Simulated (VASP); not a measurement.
# SrIrO3 (Pm-3m) in VASP: further runs, part 2 of 3

VASP 6.6.1. The steps go on from the part before.

### 3 Single point, BLYP

The input, INCAR:

```
PREC     = Accurate       # precision mode
ENCUT    = 520            # plane-wave cutoff, eV
EDIFF    = 1E-6           # SCF threshold, eV
ISMEAR   = -1             # smearing method
SIGMA    = 0.1            # smearing width, eV
LREAL    = False          # projectors in reciprocal space
LASPH    = True           # aspherical terms in the spheres
NELM     = 60             # most SCF steps
ALGO     = Normal         # electronic algorithm
ISIF     = 2              # what is computed and relaxed
LWAVE    = False          # write WAVECAR
LCHARG   = False          # write CHGCAR
GGA      = B5             # functional
ALDAX    = 1.0          
AGGAX    = 1.0          
AGGAC    = 1.0          
ALDAC    = 0.0          
NBANDS   = 26             # bands
```

The input, KPOINTS:

```
Automatic mesh
0
Gamma
  6 6 6
```

The input, POSCAR:

```
SrIrO3
1.0
    3.9980480000      0.0000000000      0.0000000000
    0.0000000000      3.9980480000      0.0000000000
    0.0000000000      0.0000000000      3.9980480000
Sr Ir O
1 1 3
Direct
    0.0000000000      0.0000000000      0.0000000000
    0.5000000000      0.5000000000      0.5000000000
    0.5000000000      0.5000000000      0.0000000000
    0.5000000000      0.0000000000      0.5000000000
    0.0000000000      0.5000000000      0.5000000000
```

Potentials or basis: VASP PAW PBE potentials, release 64 (Sr_sv, Ir, O).

Started as:

```
$ cat potpaw_PBE.64/Sr_sv/POTCAR potpaw_PBE.64/Ir/POTCAR potpaw_PBE.64/O/POTCAR > POTCAR
$ mpirun -np 1 vasp_std > vasp.out
```

OUTCAR:

```text
PREC = Accurate
   ENCUT = 520
   EDIFF = 1E-6
   ISMEAR = -1
   LREAL = False
   LASPH = True
   NELM = 60
   ISIF = 2
   GGA = B5

 ion  position               nearest neighbor table
   1  0.000  0.000  0.000-   3 2.83   4 2.83   5 2.83   4 2.83   5 2.83   3 2.83   5 2.83   5 2.83
                             3 2.83   4 2.83   4 2.83   3 2.83   2 3.46   2 3.46   2 3.46   2 3.46
   2  0.500  0.500  0.500-   3 2.00   4 2.00   5 2.00   3 2.00   4 2.00   5 2.00   1 3.46   1 3.46
                             1 3.46   1 3.46   1 3.46   1 3.46   1 3.46   1 3.46
   3  0.500  0.500  0.000-   2 2.00   2 2.00   1 2.83   1 2.83   1 2.83   1 2.83
   4  0.500  0.000  0.500-   2 2.00   2 2.00   1 2.83   1 2.83   1 2.83   1 2.83
   5  0.000  0.500  0.500-   2 2.00   2 2.00   1 2.83   1 2.83   1 2.83   1 2.83

  LATTYP: Found a simple cubic cell.
 ALAT       =     3.9980480000

  Lattice vectors:

 A1 = (   3.9980480000,   0.0000000000,   0.0000000000)
 A2 = (   0.0000000000,   3.9980480000,   0.0000000000)
 A3 = (   0.0000000000,   0.0000000000,   3.9980480000)

Analysis of symmetry for initial positions (statically):
=====================================================================
 Subroutine PRICEL returns:
 Original cell was already a primitive cell.

 Routine SETGRP: Setting up the symmetry group for a
 simple cubic supercell.

 Subroutine GETGRP returns: Found 48 space group operations
 (whereof 48 operations were pure point group operations)
 out of a pool of 48 trial point group operations.

The static configuration has the point symmetry O_h .

Analysis of symmetry for dynamics (positions and initial velocities):
=====================================================================
 Subroutine PRICEL returns:
 Original cell was already a primitive cell.

 Routine SETGRP: Setting up the symmetry group for a
 simple cubic supercell.

 Subroutine GETGRP returns: Found 48 space group operations
 (whereof 48 operations were pure point group operations)
 out of a pool of 48 trial point group operations.

The dynamic configuration has the point symmetry O_h .

 Subroutine INISYM returns: Found 48 space group operations
 (whereof 48 operations are pure point group operations),
 and found     1 'primitive' translations

----------------------------------------------------------------------------------------

                                     Primitive cell

  volume of cell :      63.9063

  direct lattice vectors                    reciprocal lattice vectors
     3.998048000  0.000000000  0.000000000     0.250122060  0.000000000  0.000000000
     0.000000000  3.998048000  0.000000000     0.000000000  0.250122060  0.000000000
     0.000000000  0.000000000  3.998048000     0.000000000  0.000000000  0.250122060

  length of vectors
     3.998048000  3.998048000  3.998048000     0.250122060  0.250122060  0.250122060

  position of ions in fractional coordinates (direct lattice)
     0.000000000  0.000000000  0.000000000
     0.500000000  0.500000000  0.500000000
     0.500000000  0.500000000  0.000000000
     0.500000000  0.000000000  0.500000000
     0.000000000  0.500000000  0.500000000

  ion indices of the primitive-cell ions
   primitive index   ion index
                 1           1
                 2           2
                 3           3
                 4           4
[... 27 lines left out ...]

 Following reciprocal coordinates:
            Coordinates               Weight
  0.000000  0.000000  0.000000      1.000000
  0.166667  0.000000  0.000000      6.000000
  0.333333  0.000000  0.000000      6.000000
  0.500000  0.000000  0.000000      3.000000
  0.166667  0.166667  0.000000     12.000000
  0.333333  0.166667  0.000000     24.000000
[... 12 lines left out ...]
  0.500000  0.500000  0.333333      6.000000
  0.500000  0.500000  0.500000      1.000000
   k-points           NKPTS =     20   k-points in BZ     NKDIM =     20   number of bands    NBANDS=     26
   number of dos      NEDOS =    301   number of ions     NIONS =      5
   total plane-waves  NPLWV =  27000
   dimension x,y,z NGX =    30 NGY =   30 NGZ =   30
   dimension x,y,z NGXF=    60 NGYF=   60 NGZF=   60
   ions per type =               1   1   3
   NGX,Y,Z   is equivalent  to a cutoff of  12.47, 12.47, 12.47 a.u.
   NGXF,Y,Z  is equivalent  to a cutoff of  24.95, 24.95, 24.95 a.u.
 SYSTEM =  unknown system
   PREC   = accura    normal or accurate (medium, high low for compatibility)
   ISTART =      0    job   : 0-new  1-cont  2-samecut
   ICHARG =      2    charge: 1-file 2-atom 10-const
   ISPIN  =      1    spin polarized calculation?
   LNONCOLLINEAR =      F non collinear calculations
   LSORBIT =      F    spin-orbit coupling
   LASPH  =      T    aspherical Exc in radial PAW
   ENCUT  =  520.0 eV  38.22 Ry    6.18 a.u.   7.43  7.43  7.43*2*pi/ulx,y,z
   NELM   =     60;   NELMIN=  2; NELMDL= -5     # of ELM steps
   EDIFF  = 0.1E-05   stopping-criterion for ELM
   LREAL  =      F    real-space projection
   EDIFFG = 0.1E-04   stopping-criterion for IOM
   NSW    =      0    number of steps for IOM
   IBRION =     -1    ionic relax: 0-MD 1-quasi-New 2-CG
   NFREE  =      0    steps in history (QN), initial steepest desc. (CG)
   ISIF   =      2    stress and relaxation
   ISYM   =      2    0-nonsym 1-usesym 2-fastsym
   POTIM  = 0.5000    time-step for ionic-motion
   TEBEG  =    0.0;   TEEND  =   0.0 temperature during run
   PSTRESS=    0.0 pullay stress
   NELECT =      37.0000    total number of electrons
   NUPDOWN=      -1.0000    fix difference up-down
   EMIN   =  10.00;   EMAX   =-10.00  energy-range for DOS
   EFERMI =   0.00;   METHOD = LEGACY
   ISMEAR =    -1;   SIGMA  =   0.10  broadening in eV -4-tet -1-fermi 0-gaus
   EFERMI_NEDOS =   21; number of points for ismear=-14 and -15
   IALGO  =     38    algorithm
   IMIX   =      4    mixing-type and parameters
     AMIX     =   0.40;   BMIX     =  1.00
     AMIX_MAG =   1.60;   BMIX_MAG =  1.00
  volume/ion in A,a.u.               =      12.78        86.25
  Fermi-wavevector in a.u.,A,eV,Ry     =   1.364460  2.578455 25.330653  1.861750
  Thomas-Fermi vector in A             =   2.490774
   LORBIT       =      0    0 simple, 1 ext, 2 COOP (PROOUT), +10 PAW based schemes
   GGA     = B5    functional components
   LHFCALC =     F    Hartree Fock is set to
   AEXX    =    0.0000 exact exchange contribution
   IVDW    =     0    specifies the selected vdW correction
   LEPSILON=     F    determine dielectric tensor
   LRPA    =     F    only Hartree local field effects (RPA)
 non-spin polarized calculation
  energy-cutoff  :      520.00
  volume of cell :       63.91
 maximum number of plane-waves:      1750
 NGX is ok and might be reduce to    30
   NGX = 15   NGY = 15   NGZ = 15

 number of electron      36.9999982 magnetization

 Free energy of the ion-electron system (eV)
  ---------------------------------------------------
  ext. energy  EPLUGINS =         0.00000000
  ---------------------------------------------------
  free energy    TOTEN  =       -30.58473608 eV

  energy without entropy =      -30.45410707  energy(sigma->0) =      -30.51942157

 E-fermi :   5.6150     XC(G=0): -10.7404

 val. band max:        5.6109505807   @ k =   0.5000   0.3333   0.3333
 cond. band min:       5.6664033558   @ k =   0.5000   0.3333   0.0000
 fundamental gap:      0.0554527751
 Fermi energy:         5.6150241447

 k-point     1 :       0.0000    0.0000    0.0000
  band No.  band energies     occupation
      1     -29.1074      2.00000
      2     -14.0046      2.00000
      3     -13.0412      2.00000
      4     -13.0412      2.00000
      5     -11.1110      2.00000
      6     -11.1110      2.00000
[... 569 lines left out ...]
     25      13.1395      0.00000
     26      13.1881      0.00000

------------------------ aborting loop because EDIFF is reached ----------------------------------------

  FORCE on cell =-STRESS in cart. coord.  units (eV):
  Direction    XX          YY          ZZ          XY          YZ          ZX
  --------------------------------------------------------------------------------------
  -------------------------------------------------------------------------------------
  Total        3.3357531      3.3357531      3.3357531      0.0000000     -0.0000000      0.0000000
  in kB       83.6296862     83.6296862     83.6296862      0.0000000     -0.0000000      0.0000000
  external PRESSURE =      83.6296862 kB  Pullay stress =       0.0000000 kB

 VOLUME and BASIS-vectors are now :
 -----------------------------------------------------------------------------
  energy-cutoff  :      520.00
  volume of cell :       63.91
      direct lattice vectors                 reciprocal lattice vectors
     3.998048000  0.000000000  0.000000000     0.250122060  0.000000000  0.000000000
     0.000000000  3.998048000  0.000000000     0.000000000  0.250122060  0.000000000
     0.000000000  0.000000000  3.998048000     0.000000000  0.000000000  0.250122060

 POSITION                                       TOTAL-FORCE (eV/Angst)
 -----------------------------------------------------------------------------------
      0.00000      0.00000      0.00000         0.000000      0.000000      0.000000
      1.99902      1.99902      1.99902         0.000000      0.000000      0.000000
      1.99902      1.99902      0.00000         0.000000      0.000000      0.000000
      1.99902      0.00000      1.99902         0.000000      0.000000      0.000000
      0.00000      1.99902      1.99902         0.000000      0.000000      0.000000
 -----------------------------------------------------------------------------------
    total drift:                                0.000000      0.000000     -0.000000

  FREE ENERGIE OF THE ION-ELECTRON SYSTEM (eV)
  ---------------------------------------------------
  free  energy   TOTEN  =       -30.5847360758 eV

  energy  without entropy=      -30.4541070690  energy(sigma->0) =      -30.51942157
```

Run time: 73 s. Hardware: 1 thread of Intel Xeon 8259CL, shared host; peak memory 0.19 GiB.

What came out:

```yaml
Free_energy: -30.5847 eV
Pressure: 8.4 GPa
Band_gap_on_the_k_mesh: zero (an odd number of electrons rules out a gap without spin polarisation)
```

Caveat: the cell stands under pressure; the PAW data sets were made with another functional, which shifts forces and pressure a little; spin-orbit coupling is left out, which moves the levels of the heavy elements; an odd number of electrons without spin polarisation forces a metal; a magnetic or distorted state may lie lower.

[end of part 2 of 3]
